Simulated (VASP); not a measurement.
# LaOs2 (Fd-3m) in VASP: settings compared, part 2 of 2

VASP 6.6.1. Earlier steps stand in the parts before.

## (4) Single point, r2SCAN

File POSCAR:

```
LaOs2
1.0
    0.0000000000      3.8450607000      3.8450607000
    3.8450607000      0.0000000000      3.8450607000
    3.8450607000      3.8450607000      0.0000000000
La Os
2 4
Direct
    0.0000000000      0.0000000000      0.0000000000
    0.2500000000      0.2500000000      0.2500000000
    0.6250000000      0.6250000000      0.6250000000
    0.1250000000      0.6250000000      0.6250000000
    0.6250000000      0.6250000000      0.1250000000
    0.6250000000      0.1250000000      0.6250000000
```

File INCAR.step1:

```
SYSTEM = LaOs2
  PREC = Accurate
  ENCUT = 520
  ISMEAR = 0
  SIGMA = 0.0432
  LREAL = .FALSE.
  LASPH = .TRUE.
  NELM = 80
  NBANDS = 36
  GGA = PE
  ALGO = Normal
  EDIFF = 1E-4
  LWAVE = .TRUE.
  LCHARG = .FALSE.
```

File INCAR.step2:

```
SYSTEM = LaOs2
  PREC = Accurate
  ENCUT = 520
  EDIFF = 1E-6
  ISMEAR = 0
  SIGMA = 0.0432
  LREAL = .FALSE.
  LASPH = .TRUE.
  NELM = 80
  ALGO = Normal
  ISIF = 2
  LWAVE = .FALSE.
  LCHARG = .FALSE.
  METAGGA = R2SCAN
  LMIXTAU = .TRUE.
  NBANDS = 36
  ISTART = 1
```

File KPOINTS:

```
regular mesh
0
G
  4 4 4
  0 0 0
```

Potentials or basis: VASP PAW PBE potentials, release 64 (La, Os).

Started as:

```console
$ cat potpaw_PBE.64/La/POTCAR potpaw_PBE.64/Os/POTCAR > POTCAR
$ cp INCAR.step1 INCAR
$ mpirun -np 1 vasp_std > vasp.out
$ cp INCAR.step2 INCAR
$ mpirun -np 1 vasp_std > vasp.out
```

OUTCAR:

```text
SYSTEM = LaOs2
   PREC = Accurate
   ENCUT = 520
   EDIFF = 1E-6
   ISMEAR = 0
   LREAL = .FALSE.
   LASPH = .TRUE.
   NELM = 80
   ISIF = 2
   METAGGA = R2SCAN
   ISTART = 1

 ion  position               nearest neighbor table
   1  0.000  0.000  0.000-   6 3.19   4 3.19   3 3.19   3 3.19   5 3.19   5 3.19   3 3.19   4 3.19
                             6 3.19   4 3.19   5 3.19   6 3.19   2 3.33   2 3.33   2 3.33   2 3.33
   2  0.250  0.250  0.250-   3 3.19   4 3.19   6 3.19   4 3.19   4 3.19   6 3.19   3 3.19   5 3.19
                             5 3.19   3 3.19   5 3.19   6 3.19   1 3.33   1 3.33   1 3.33   1 3.33
   3  0.625  0.625  0.625-   4 2.72   5 2.72   6 2.72   5 2.72   6 2.72   4 2.72   1 3.19   2 3.19
                             1 3.19   2 3.19   1 3.19   2 3.19
   4  0.125  0.625  0.625-   3 2.72   5 2.72   6 2.72   3 2.72   5 2.72   6 2.72   2 3.19   1 3.19
                             2 3.19   1 3.19   1 3.19   2 3.19
   5  0.625  0.625  0.125-   3 2.72   3 2.72   4 2.72   6 2.72   6 2.72   4 2.72   1 3.19   2 3.19
                             1 3.19   2 3.19   1 3.19   2 3.19
   6  0.625  0.125  0.625-   3 2.72   5 2.72   3 2.72   4 2.72   5 2.72   4 2.72   1 3.19   2 3.19
                             2 3.19   1 3.19   1 3.19   2 3.19

  LATTYP: Found a face centered cubic cell.
 ALAT       =     7.6901214000

[... 180 lines left out ...]
 k-point     1 :       0.0000    0.0000    0.0000
  band No.  band energies     occupation
      1     -23.6826      2.00000
      2     -23.1696      2.00000
      3      -7.5396      2.00000
      4      -7.5396      2.00000
      5      -7.5396      2.00000
      6      -6.5269      2.00000
[... 301 lines left out ...]
     35      12.3878      0.00000
     36      12.3878      0.00000

------------------------ aborting loop because EDIFF is reached ----------------------------------------

  FORCE on cell =-STRESS in cart. coord.  units (eV):
  Direction    XX          YY          ZZ          XY          YZ          ZX
  --------------------------------------------------------------------------------------
  -------------------------------------------------------------------------------------
  Total        2.0144154      2.0144154      2.0144154     -0.0000000     -0.0000000      0.0000000
  in kB       28.3870337     28.3870337     28.3870337     -0.0000000     -0.0000000      0.0000000
  external PRESSURE =      28.3870337 kB  Pullay stress =       0.0000000 kB

 VOLUME and BASIS-vectors are now :
 -----------------------------------------------------------------------------
  energy-cutoff  :      520.00
  volume of cell :      113.69
      direct lattice vectors                 reciprocal lattice vectors
     0.000000000  3.845060700  3.845060700    -0.130036959  0.130036959  0.130036959
     3.845060700  0.000000000  3.845060700     0.130036959 -0.130036959  0.130036959
     3.845060700  3.845060700  0.000000000     0.130036959  0.130036959 -0.130036959

 POSITION                                       TOTAL-FORCE (eV/Angst)
 -----------------------------------------------------------------------------------
      0.00000      0.00000      0.00000        -0.000000     -0.000000     -0.000000
      1.92253      1.92253      1.92253         0.000000      0.000000      0.000000
      4.80633      4.80633      4.80633         0.000000      0.000000     -0.000000
      4.80633      2.88380      2.88380         0.000000      0.000000     -0.000000
      2.88380      2.88380      4.80633         0.000000      0.000000     -0.000000
      2.88380      4.80633      2.88380         0.000000      0.000000     -0.000000
 -----------------------------------------------------------------------------------
    total drift:                                0.000000      0.000000      0.000000

  FREE ENERGIE OF THE ION-ELECTRON SYSTEM (eV)
  ---------------------------------------------------
  free  energy   TOTEN  =      -271.8803667337 eV

  energy  without entropy=     -271.8744909858  energy(sigma->0) =     -271.87742886
```

OSZICAR.step1:

```text
N       E                     dE             d eps       ncg     rms          rms(c)
DAV:   1     0.491894963271E+03    0.49189E+03   -0.20621E+04   584   0.222E+03
DAV:   2     0.622276696568E+02   -0.42967E+03   -0.40121E+03   704   0.389E+02
DAV:   3    -0.376951869841E+02   -0.99923E+02   -0.94685E+02   824   0.198E+02
DAV:   4    -0.584158052542E+02   -0.20721E+02   -0.19536E+02  1136   0.695E+01
DAV:   5    -0.614679072070E+02   -0.30521E+01   -0.29399E+01  1040   0.292E+01    0.288E+01
DAV:   6    -0.576622099437E+02    0.38057E+01   -0.14784E+02  1016   0.779E+01    0.821E+00
DAV:   7    -0.553722223675E+02    0.22900E+01   -0.19629E+01   952   0.371E+01    0.679E+00
DAV:   8    -0.557679770126E+02   -0.39575E+00   -0.16099E+01  1008   0.228E+01    0.534E+00
DAV:   9    -0.549173420986E+02    0.85063E+00   -0.60047E+00  1088   0.203E+01    0.112E+00
DAV:  10    -0.549405252364E+02   -0.23183E-01   -0.32665E-01  1064   0.378E+00    0.604E-01
DAV:  11    -0.549463710675E+02   -0.58458E-02   -0.33868E-02  1088   0.122E+00    0.296E-01
DAV:  12    -0.549460639821E+02    0.30709E-03   -0.24311E-02  1048   0.118E+00    0.133E-01
DAV:  13    -0.549455199369E+02    0.54405E-03   -0.31430E-03  1056   0.482E-01    0.843E-02
DAV:  14    -0.549455561973E+02   -0.36260E-04   -0.18176E-04   552   0.108E-01
   1 F= -.54945556E+02 E0= -.54942348E+02  d E =-.641673E-02
```

It took 5.5 min on 1 thread of AMD EPYC 7R43 (Zen 3), shared host; peak memory 0.24 GiB.

Results:

- Free energy: -271.8804 eV
- Pressure: 2.8 GPa
- Band gap on the k mesh: zero (bands 27 and 28 overlap by 0.62 eV)

Levels at points of the mesh, in eV from the Fermi level:
```tsv
k point	band 22	band 23	band 24	band 25	band 26	band 27	band 28	band 29	band 30	band 31
(0.00, 0.00, 0.00)	-0.24	-0.24	0.18	0.18	0.18	0.28	0.28	1.11	1.11	1.11
(0.50, 0.00, 0.00)	-2.33	-1.30	-1.30	-0.11	0.02	0.02	0.76	0.76	1.33	1.33
(0.50, 0.50, 0.00)	-2.39	-1.90	-1.90	-1.37	-1.37	0.28	0.28	0.45	0.45	1.74
```

Caveat: the PAW data sets were made with another functional, which shifts forces and pressure a little; spin-orbit coupling is left out, which moves the levels of the heavy elements.
